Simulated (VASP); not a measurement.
# ZrTaTe4 (P-3m1) in VASP: single point with PBEsol+U

Aim: the single point of ZrTaTe4 with PBEsol+U.

Program: VASP 6.6.1. These are calculated values, not measurements. Logs are shortened: lines on timing, memory, paths and dates and some standing lists are left out, and cuts for length are marked.

**1. The cell of the first run**

The structure is trigonal, space group P-3m1 (No. 164). Conventional cell: a = 3.833 Å, b = 3.833 Å, c = 14.508 Å, α = 90.00°, β = 90.00°, γ = 120.00°. Ta (site symmetry -3m) has 6 Te at 2.83 Å within 3.7 Å. Within 3.7 Å of Te (site symmetry 3m) lie 3 Ta at 2.83 Å. Te (site symmetry 3m) has 3 Zr at 2.90 Å within 3.8 Å. Within 3.8 Å of Zr (site symmetry -3m) lie 6 Te at 2.90 Å.

**2. Single point, PBEsol+U, collinear spin, zero start**

INCAR

```
  PREC = Accurate
  ENCUT = 520
  EDIFF = 1E-6
  ISMEAR = 0
  SIGMA = 0.05
  LREAL = False
  LASPH = True
  NELM = 150
  ALGO = Normal
  ISIF = 2
  LWAVE = False
  LCHARG = False
  ISPIN = 2
  MAGMOM = 0 0 0 0 0 0
  LORBIT = 11
  NUPDOWN = 0.0
  LMAXMIX = 4
  LDAU = True
  LDAUTYPE = 2
  LDAUL = 2 -1 -1
  LDAUU = 5 0 0
  LDAUJ = 0 0 0
  LDAUPRINT = 1
  GGA = PS
  NBANDS = 36
```

KPOINTS

```
Automatic mesh
0
Gamma
  6 6 2
```

POSCAR

```
ZrTaTe4
1.0
    3.8325258200      0.0000000000      0.0000000000
   -1.9162629100      3.3190647200      0.0000000000
    0.0000000000      0.0000000000     14.5082059000
Ta Te Zr
1 4 1
Direct
    0.0000000000      0.0000000000      0.0000000000
    0.3333333333      0.6666666667      0.8780300000
    0.3333333333      0.6666666667      0.3713200000
    0.6666666667      0.3333333333      0.6286800000
    0.6666666667      0.3333333333      0.1219700000
    0.0000000000      0.0000000000      0.5000000000
```

Potentials or basis: VASP PAW PBE potentials, release 64 (Ta_pv, Te, Zr_sv).

On the command line:

```
$ cat potpaw_PBE.64/Ta_pv/POTCAR potpaw_PBE.64/Te/POTCAR potpaw_PBE.64/Zr_sv/POTCAR > POTCAR
$ mpirun -np 1 vasp_std > vasp.out
```

OUTCAR:

```text
PREC = Accurate
   ENCUT = 520
   EDIFF = 1E-6
   ISMEAR = 0
   LREAL = False
   LASPH = True
   NELM = 150
   ISIF = 2
   ISPIN = 2
   LORBIT = 11
   NUPDOWN = 0.0
   GGA = PS

 ion  position               nearest neighbor table
   1  0.000  0.000  0.000-   2 2.83   5 2.83   5 2.83   2 2.83   5 2.83   2 2.83
   2  0.333  0.667  0.878-   1 2.83   1 2.83   1 2.83
   3  0.333  0.667  0.371-   6 2.90   6 2.90   6 2.90
   4  0.667  0.333  0.629-   6 2.90   6 2.90   6 2.90
   5  0.667  0.333  0.122-   1 2.83   1 2.83   1 2.83
   6  0.000  0.000  0.500-   3 2.90   4 2.90   4 2.90   3 2.90   4 2.90   3 2.90

  LATTYP: Found a hexagonal cell.
 ALAT       =     3.8325258200
 C/A-ratio  =     3.7855468120

  Lattice vectors:

 A1 = (   3.8325258200,   0.0000000000,   0.0000000000)
 A2 = (  -1.9162629100,   3.3190647200,   0.0000000000)
 A3 = (   0.0000000000,   0.0000000000,  14.5082059000)

Analysis of symmetry for initial positions (statically):
=====================================================================
 Subroutine PRICEL returns:
 Original cell was already a primitive cell.

 Routine SETGRP: Setting up the symmetry group for a
 hexagonal supercell.

 Subroutine GETGRP returns: Found 12 space group operations
 (whereof 12 operations were pure point group operations)
 out of a pool of 24 trial point group operations.

The static configuration has the point symmetry D_3d.

Analysis of symmetry for dynamics (positions and initial velocities):
=====================================================================
 Subroutine PRICEL returns:
 Original cell was already a primitive cell.

 Routine SETGRP: Setting up the symmetry group for a
 hexagonal supercell.

 Subroutine GETGRP returns: Found 12 space group operations
 (whereof 12 operations were pure point group operations)
 out of a pool of 24 trial point group operations.

The dynamic configuration has the point symmetry D_3d.

Analysis of structural, dynamic, and magnetic symmetry:
=====================================================================
 Subroutine PRICEL returns:
 Original cell was already a primitive cell.

 Routine SETGRP: Setting up the symmetry group for a
 hexagonal supercell.

 Subroutine GETGRP returns: Found 12 space group operations
[... 176 lines left out ...]
  o =  0.2771  v =  0.0000  0.0000  0.0000  0.0000  0.0000  0.1997  0.0000 -0.0000  0.9799  0.0000      0.0000  0.0000  0.0000  0.0000  0.0000  0.0000  0.0000  0.0000  0.0000  0.0000

 number of electron      47.0000001 magnetization      -0.0000000

 Free energy of the ion-electron system (eV)
  ---------------------------------------------------
  ext. energy  EPLUGINS =         0.00000000
  ---------------------------------------------------
  free energy    TOTEN  =       -34.88224376 eV

  energy without entropy =      -34.87752272  energy(sigma->0) =      -34.87988324

 E-fermi :   5.8450     XC(G=0):  -9.5695

 val. band max:        5.7105898136   @ k =   0.0000   0.0000   0.0000
 cond. band min:       5.8452868488   @ k =   0.0000   0.0000   0.0000
 fundamental gap:      0.1346970352
 Fermi energy:         5.8450249553

 spin component 1

 k-point     1 :       0.0000    0.0000    0.0000
  band No.  band energies     occupation
      1     -43.3592      1.00000
      2     -30.9776      1.00000
      3     -30.9776      1.00000
      4     -30.8235      1.00000
      5     -21.4301      1.00000
      6     -21.3639      1.00000
[... 521 lines left out ...]
     34       9.5713      0.00000
     35      10.5053      0.00000
 Fermi energy:         5.8450264904

 spin component 2

 k-point     1 :       0.0000    0.0000    0.0000
  band No.  band energies     occupation
      1     -43.3592      1.00000
      2     -30.9776      1.00000
      3     -30.9776      1.00000
      4     -30.8235      1.00000
      5     -21.4301      1.00000
      6     -21.3639      1.00000
[... 521 lines left out ...]
     34       9.5713      0.00000
     35      10.5053      0.00000
 [bands above 35 left out]

------------------------ aborting loop because EDIFF is reached ----------------------------------------

  FORCE on cell =-STRESS in cart. coord.  units (eV):
  Direction    XX          YY          ZZ          XY          YZ          ZX
  --------------------------------------------------------------------------------------
  -------------------------------------------------------------------------------------
  Total       -1.1774150     -1.1774150     -2.4769065     -0.0000000      0.0000000     -0.0000000
  in kB      -10.2217587    -10.2217587    -21.5033274     -0.0000000      0.0000000     -0.0000000
  external PRESSURE =     -13.9822816 kB  Pullay stress =       0.0000000 kB

 VOLUME and BASIS-vectors are now :
 -----------------------------------------------------------------------------
  energy-cutoff  :      520.00
  volume of cell :      184.55
      direct lattice vectors                 reciprocal lattice vectors
     3.832525820  0.000000000  0.000000000     0.260924530  0.150644848  0.000000000
    -1.916262910  3.319064720  0.000000000     0.000000000  0.301289696  0.000000000
     0.000000000  0.000000000 14.508205900     0.000000000  0.000000000  0.068926510

 POSITION                                       TOTAL-FORCE (eV/Angst)
 -----------------------------------------------------------------------------------
      0.00000      0.00000      0.00000        -0.000000      0.000000     -0.000000
     -0.00000      2.21271     12.73864         0.000000     -0.000000     -0.017692
     -0.00000      2.21271      5.38719        -0.000000     -0.000000      0.239920
      1.91626      1.10635      9.12102         0.000000      0.000000     -0.239920
      1.91626      1.10635      1.76957        -0.000000      0.000000      0.017692
      0.00000      0.00000      7.25410        -0.000000      0.000000     -0.000000
 -----------------------------------------------------------------------------------
    total drift:                                0.000000     -0.000000      0.000000

  FREE ENERGIE OF THE ION-ELECTRON SYSTEM (eV)
  ---------------------------------------------------
  free  energy   TOTEN  =       -34.8822437647 eV

  energy  without entropy=      -34.8775227227  energy(sigma->0) =      -34.87988324

 total charge

# of ion       s       p       d       tot
------------------------------------------
    1        0.317   6.149   2.016   8.483
    2        1.383   1.991   0.051   3.425
    3        1.376   2.024   0.033   3.434
    4        1.376   2.024   0.033   3.434
    5        1.383   1.991   0.051   3.425
    6        2.161   5.985   1.558   9.704
--------------------------------------------------
tot          7.997  20.164   3.742  31.903

 magnetization (x)

# of ion       s       p       d       tot
------------------------------------------
    1       -0.000  -0.000   0.000  -0.000
    2       -0.000  -0.000   0.000  -0.000
    3       -0.000  -0.000   0.000  -0.000
    4       -0.000  -0.000   0.000  -0.000
    5       -0.000  -0.000   0.000  -0.000
    6        0.000  -0.000   0.000   0.000
--------------------------------------------------
tot         -0.000  -0.000   0.000  -0.000
```

OSZICAR:

```text
N       E                     dE             d eps       ncg     rms          rms(c)
DAV:   1     0.317166651626E+03    0.31717E+03   -0.20564E+04  2168   0.112E+03
DAV:   2    -0.140531218564E+02   -0.33122E+03   -0.31630E+03  2524   0.266E+02
DAV:   3    -0.364195605538E+02   -0.22366E+02   -0.21956E+02  2976   0.593E+01
DAV:   4    -0.379067050181E+02   -0.14871E+01   -0.14790E+01  3068   0.120E+01
DAV:   5    -0.379619420785E+02   -0.55237E-01   -0.55225E-01  2788   0.183E+00    0.187E+01
DAV:   6    -0.355284607473E+02    0.24335E+01   -0.57000E+00  2408   0.144E+01    0.119E+01
DAV:   7    -0.357815973610E+02   -0.25314E+00   -0.95158E+00  2756   0.845E+00    0.655E+00
DAV:   8    -0.349524082914E+02    0.82919E+00   -0.11277E+00  2484   0.664E+00    0.223E+00
DAV:   9    -0.348798396138E+02    0.72569E-01   -0.29560E-01  2328   0.253E+00    0.102E+00
DAV:  10    -0.348788776928E+02    0.96192E-03   -0.40181E-02  2460   0.755E-01    0.674E-01
DAV:  11    -0.348807921175E+02   -0.19144E-02   -0.47503E-03  2612   0.325E-01    0.401E-01
DAV:  12    -0.348824384552E+02   -0.16463E-02   -0.33664E-03  2604   0.276E-01    0.173E-01
DAV:  13    -0.348821449082E+02    0.29355E-03   -0.42318E-04  2420   0.119E-01    0.548E-02
DAV:  14    -0.348821980746E+02   -0.53166E-04   -0.15834E-04  2260   0.547E-02    0.422E-02
DAV:  15    -0.348822403847E+02   -0.42310E-04   -0.98142E-05  2368   0.475E-02    0.255E-02
DAV:  16    -0.348822428500E+02   -0.24652E-05   -0.14545E-05  2496   0.174E-02    0.107E-02
DAV:  17    -0.348822437647E+02   -0.91475E-06   -0.27187E-06  2012   0.697E-03
   1 F= -.34882244E+02 E0= -.34879883E+02  d E =-.472104E-02  mag=    -0.0000
```

It took 2.5 min on 1 thread of Intel Xeon 6975P-C (Granite Rapids), shared host; peak memory 0.46 GiB.

What came out:

```yaml
Free_energy: -34.8822 eV
Pressure: -1.4 GPa
Largest_force: 0.240 eV/Å
Net_moment: 0.00 μB per cell
Valence_electrons_inside_the_program's_atomic_spheres: Ta 8.48; Te 3.42, 3.43; Zr 9.70
```

Forces on the atoms (eV/Å):
```
Ta   0.000  0.000  0.000
Te   0.000  0.000 -0.018
Te   0.000  0.000  0.240
Te   0.000  0.000 -0.240
Te   0.000  0.000  0.018
Zr   0.000  0.000  0.000
```

Stress tensor (GPa, compression positive):
```
-1.02  0.00  0.00
 0.00 -1.02  0.00
 0.00  0.00 -2.15
```

Eigenvalues of the final occupation matrices:
```csv
site,spin,trace,eigenvalues
site 1 d,1,1.03,0.14 0.17 0.17 0.28 0.28
site 1 d,2,1.03,0.14 0.17 0.17 0.28 0.28
```

Caveat: the PAW data sets were made with another functional, which shifts forces and pressure a little; spin-orbit coupling is left out, which moves the levels of the heavy elements; this functional lacks dispersion, which binds the layers, so the pressure and a relaxed spacing across them are unreliable; the total moment is fixed, so each spin has its own Fermi level; the U is typed as a test and isn't derived for this compound.
